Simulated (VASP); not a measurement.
# Te2W in VASP: further runs

Runs on Te2W. Level: PBE. Tasks: single point.

All numbers are computed with VASP 6.6.1; they aren't measurements. Logs are shortened: lines on timing, memory, paths and dates and some standing lists are left out, and cuts for length are marked.

## Step 1: The structure

The cell holds a slab with vacuum, 3 atoms: a = 3.561 Å, b = 3.561 Å, c = 15.587 Å, α = 90.00°, β = 90.00°, γ = 120.00°.

## Step 2: Single point, PBE

INCAR

```
SYSTEM = Te2W
PREC = Accurate ; ENCUT = 460
EDIFF = 1E-7 ; ISMEAR = 0
SIGMA = 0.05 ; LREAL = .False.
LASPH = .True. ; NELM = 120
ALGO = Normal ; ISIF = 2
LWAVE = .False. ; LCHARG = .False.
LDIPOL = .True. ; IDIPOL = 3
DIPOL = 0.5 0.5 0.500 ; GGA = PE
NBANDS = 24 ; LVHAR = .True.
LVACPOTAV = .True.
```

KPOINTS

```
regular mesh
0
Gamma
  3 3 1
  0 0 0
```

POSCAR

```
Te2W
1.0
    3.5605951600      0.0000000000      0.0000000000
   -1.7802975800      3.0835658600      0.0000000000
    0.0000000000      0.0000000000     15.5865735768
Te W
2 1
Direct
    0.3333333333      0.6666666667      0.3849466960
    0.3333333333      0.6666666667      0.6150533040
    0.0000000000      0.0000000000      0.5000000000
```

Potentials or basis: VASP PAW PBE potentials, release 64 (Te, W_sv).

Run with:

```sh
> cat potpaw_PBE.64/Te/POTCAR potpaw_PBE.64/W_sv/POTCAR > POTCAR
> mpirun -np 1 vasp_std > vasp.out
```

OUTCAR:

```text
SYSTEM = Te2W
   PREC = Accurate
   ENCUT = 460
   EDIFF = 1E-7
   ISMEAR = 0
   LREAL = .False.
   LASPH = .True.
   NELM = 120
   ISIF = 2
   GGA = PE

 Found      3 irreducible k-points:

 Following reciprocal coordinates:
            Coordinates               Weight
  0.000000  0.000000  0.000000      1.000000
  0.333333  0.000000  0.000000      6.000000
  0.333333  0.333333  0.000000      2.000000
   k-points           NKPTS =      3   k-points in BZ     NKDIM =      3   number of bands    NBANDS=     24
   number of dos      NEDOS =    301   number of ions     NIONS =      3
   total plane-waves  NPLWV =  87808
   dimension x,y,z NGX =    28 NGY =   28 NGZ =  112
   dimension x,y,z NGXF=    56 NGYF=   56 NGZF=  224
   ions per type =               2   1
   NGX,Y,Z   is equivalent  to a cutoff of  13.07, 13.07, 11.95 a.u.
   NGXF,Y,Z  is equivalent  to a cutoff of  26.15, 26.15, 23.89 a.u.
 SYSTEM =  Te2W
   PREC   = accura    normal or accurate (medium, high low for compatibility)
   ISTART =      0    job   : 0-new  1-cont  2-samecut
   ICHARG =      2    charge: 1-file 2-atom 10-const
   ISPIN  =      1    spin polarized calculation?
   LNONCOLLINEAR =      F non collinear calculations
   LSORBIT =      F    spin-orbit coupling
   LASPH  =      T    aspherical Exc in radial PAW
   ENCUT  =  460.0 eV  33.81 Ry    5.81 a.u.   6.23  6.23 27.26*2*pi/ulx,y,z
   NELM   =    120;   NELMIN=  2; NELMDL= -5     # of ELM steps
   EDIFF  = 0.1E-06   stopping-criterion for ELM
   LREAL  =      F    real-space projection
   EDIFFG = 0.1E-05   stopping-criterion for IOM
   NSW    =      0    number of steps for IOM
   IBRION =     -1    ionic relax: 0-MD 1-quasi-New 2-CG
   NFREE  =      0    steps in history (QN), initial steepest desc. (CG)
   ISIF   =      2    stress and relaxation
   ISYM   =      2    0-nonsym 1-usesym 2-fastsym
   POTIM  = 0.5000    time-step for ionic-motion
   TEBEG  =    0.0;   TEEND  =   0.0 temperature during run
   PSTRESS=    0.0 pullay stress
   NELECT =      26.0000    total number of electrons
   NUPDOWN=      -1.0000    fix difference up-down
   EMIN   =  10.00;   EMAX   =-10.00  energy-range for DOS
   EFERMI =   0.00;   METHOD = LEGACY
   ISMEAR =     0;   SIGMA  =   0.05  broadening in eV -4-tet -1-fermi 0-gaus
   EFERMI_NEDOS =   21; number of points for ismear=-14 and -15
   IALGO  =     38    algorithm
   IMIX   =      4    mixing-type and parameters
     AMIX     =   0.40;   BMIX     =  1.00
     AMIX_MAG =   1.60;   BMIX_MAG =  1.00
  volume/ion in A,a.u.               =      57.04       384.95
  Fermi-wavevector in a.u.,A,eV,Ry     =   0.873555  1.650780 10.382593  0.763099
  Thomas-Fermi vector in A             =   1.992962
   LORBIT       =      0    0 simple, 1 ext, 2 COOP (PROOUT), +10 PAW based schemes
   GGA     = PE    functional components
   LHFCALC =     F    Hartree Fock is set to
   AEXX    =    0.0000 exact exchange contribution
   IVDW    =     0    specifies the selected vdW correction
   LEPSILON=     F    determine dielectric tensor
   LRPA    =     F    only Hartree local field effects (RPA)
 non-spin polarized calculation
 Gauss-broadening in eV      SIGMA  =   0.05
  energy-cutoff  :      460.00
  volume of cell :      171.13
 maximum number of plane-waves:      3871
 NGX is ok and might be reduce to    28
   NGX = 13   NGY = 13   NGZ = 55

 dipolmoment           0.000000      0.000000      0.000000 electrons x Angstroem

 number of electron      26.0000001 magnetization

 dipolmoment           0.000000      0.000000     -0.000000 electrons x Angstroem

 Free energy of the ion-electron system (eV)
  ---------------------------------------------------
  ext. energy  EPLUGINS =         0.00000000
  ---------------------------------------------------
  free energy    TOTEN  =       -19.47263306 eV

  energy without entropy =      -19.47263306  energy(sigma->0) =      -19.47263306

 E-fermi :   1.1804     XC(G=0):  -5.3526

 val. band max:        0.9460176982   @ k =   0.3333   0.3333   0.0000
 cond. band min:       1.9327059692   @ k =   0.3333   0.3333   0.0000
 fundamental gap:      0.9866882709
 Fermi energy:         1.1803794713

 k-point     1 :       0.0000    0.0000    0.0000
  band No.  band energies     occupation
      1     -72.9328      2.00000
      2     -37.2368      2.00000
      3     -37.0832      2.00000
      4     -37.0832      2.00000
      5     -12.1915      2.00000
      6     -10.9864      2.00000
[... 16 lines left out ...]
     23       9.2629      0.00000
     24       9.6399      0.00000

 k-point     2 :       0.3333    0.0000    0.0000
  band No.  band energies     occupation
      1     -72.9305      2.00000
      2     -37.2218      2.00000
      3     -37.1560      2.00000
      4     -37.1006      2.00000
      5     -10.8162      2.00000
      6     -10.1275      2.00000
[... 16 lines left out ...]
     23       8.9194      0.00000
     24       9.3560      0.00000

 k-point     3 :       0.3333    0.3333    0.0000
  band No.  band energies     occupation
      1     -72.9293      2.00000
      2     -37.2144      2.00000
      3     -37.1567      2.00000
      4     -37.1447      2.00000
      5      -9.7812      2.00000
      6      -9.5066      2.00000
[... 16 lines left out ...]
     23       9.8024      0.00000
     24      10.0375      0.00000

------------------------ aborting loop because EDIFF is reached ----------------------------------------

  FORCE on cell =-STRESS in cart. coord.  units (eV):
  Direction    XX          YY          ZZ          XY          YZ          ZX
  --------------------------------------------------------------------------------------
  -------------------------------------------------------------------------------------
  Total        0.4123643      0.4123643      0.3378577      0.0000000      0.0000000      0.0000000
  in kB        3.8606918      3.8606918      3.1631367      0.0000000      0.0000000      0.0000000
  external PRESSURE =       3.6281734 kB  Pullay stress =       0.0000000 kB

 VOLUME and BASIS-vectors are now :
 -----------------------------------------------------------------------------
  energy-cutoff  :      460.00
  volume of cell :      171.13
      direct lattice vectors                 reciprocal lattice vectors
     3.560595160  0.000000000  0.000000000     0.280851924  0.162149934  0.000000000
    -1.780297580  3.083565860  0.000000000     0.000000000  0.324299868  0.000000000
     0.000000000  0.000000000 15.586573577     0.000000000  0.000000000  0.064157783

 POSITION                                       TOTAL-FORCE (eV/Angst)
 -----------------------------------------------------------------------------------
     -0.00000      2.05571      6.00000        -0.000000      0.000000     -0.098062
     -0.00000      2.05571      9.58657        -0.000000      0.000000      0.098062
      0.00000      0.00000      7.79329         0.000000      0.000000      0.000000
 -----------------------------------------------------------------------------------
    total drift:                                0.000000     -0.000000     -0.000000

  FREE ENERGIE OF THE ION-ELECTRON SYSTEM (eV)
  ---------------------------------------------------
  free  energy   TOTEN  =       -19.4726330564 eV

  energy  without entropy=      -19.4726330564  energy(sigma->0) =      -19.47263306

 vacuum level on the upper side and lower side of the slab         5.532         5.532
```

OSZICAR:

```text
N       E                     dE             d eps       ncg     rms          rms(c)
DAV:   1     0.130056236946E+03    0.13006E+03   -0.12983E+04   176   0.815E+02
DAV:   2    -0.106118747279E+02   -0.14067E+03   -0.13388E+03   168   0.195E+02
DAV:   3    -0.198843991552E+02   -0.92725E+01   -0.91256E+01   192   0.457E+01
[... 13 lines left out ...]
DAV:  17    -0.194726170899E+02   -0.49660E-04   -0.18444E-06   152   0.687E-03    0.682E-03
DAV:  18    -0.194726288731E+02   -0.11783E-04   -0.37105E-07   152   0.236E-03    0.356E-03
DAV:  19    -0.194726327148E+02   -0.38417E-05   -0.17845E-07   136   0.109E-03    0.135E-03
DAV:  20    -0.194726329785E+02   -0.26364E-06   -0.14676E-08   128   0.371E-04    0.545E-04
DAV:  21    -0.194726330564E+02   -0.77934E-07   -0.51288E-09   120   0.221E-04
   1 F= -.19472633E+02 E0= -.19472633E+02  d E =-.180159E-11
```

It took 19 s on 1 thread of Intel Xeon Platinum 8488C (Sapphire Rapids), shared host; peak memory 0.26 GiB.

These settings aren't checked as converged: the numbers below hold their error.

What came out:

| Quantity | Value |
| --- | --- |
| Free energy | -19.4726 eV |
| Largest force | 0.098 eV/Å |
| Band gap on the k mesh | 0.99 eV, direct |
| Ionisation potential of the upper face | 4.59 eV |

Caveat: the k mesh is coarse (spacing up to 0.68 Å⁻¹), so the values aren't converged; spin-orbit coupling is left out, which moves the levels of the heavy elements.

## Step 3: Single point, PBE

Edit INCAR of step 2 so:

```diff
@@ -1,3 +1,3 @@
 SYSTEM = Te2W
-PREC = Accurate ; ENCUT = 460
+PREC = Accurate ; ENCUT = 650
 EDIFF = 1E-7 ; ISMEAR = 0
```

KPOINTS is that of step 2.

POSCAR is that of step 2.

Potentials or basis: VASP PAW PBE potentials, release 64 (Te, W_sv).

Run with:

```sh
> cat potpaw_PBE.64/Te/POTCAR potpaw_PBE.64/W_sv/POTCAR > POTCAR
> mpirun -np 1 vasp_std > vasp.out
```

Run time: 33 s. Hardware: 1 thread of Intel Xeon Platinum 8488C (Sapphire Rapids), shared host; peak memory 0.34 GiB.

The run converged, but some of its settings lie outside the range that counts as converged, so its numbers aren't taken as properties of the slab.

What came out:

```yaml
Free_energy: -19.4730 eV
Largest_force: 0.097 eV/Å
Band_gap_on_the_k_mesh: 0.99 eV, direct
Ionisation_potential_of_the_upper_face: 4.59 eV
```

Caveat: the k mesh is coarse (spacing up to 0.68 Å⁻¹), so the values aren't converged; spin-orbit coupling is left out, which moves the levels of the heavy elements.

## Step 4: Single point, PBE

Edit INCAR of step 3 so:

```diff
@@ -1,3 +1,3 @@
 SYSTEM = Te2W
-PREC = Accurate ; ENCUT = 650
+PREC = Accurate ; ENCUT = 280
 EDIFF = 1E-7 ; ISMEAR = 0
```

KPOINTS

```
regular mesh
0
Gamma
  7 7 1
  0 0 0
```

POSCAR is that of step 3.

Run with:

```sh
> cat potpaw_PBE.64/Te/POTCAR potpaw_PBE.64/W_sv/POTCAR > POTCAR
> mpirun -np 1 vasp_std > vasp.out
```

Run time: 19 s. Hardware: 1 thread of Intel Xeon Platinum 8488C (Sapphire Rapids), shared host; peak memory 0.18 GiB.

These settings aren't checked as converged: the numbers below hold their error.

What came out:

* Free energy: -19.4264 eV
* Largest force: 0.308 eV/Å
* Band gap on the k mesh: 1.53 eV, direct
* Ionisation potential of the upper face: 4.94 eV

Caveat: the cutoff is under 1.25 times the usual one of these potentials, so pressure, stress and relaxed cells hold a basis-set (Pulay) error; spin-orbit coupling is left out, which moves the levels of the heavy elements.
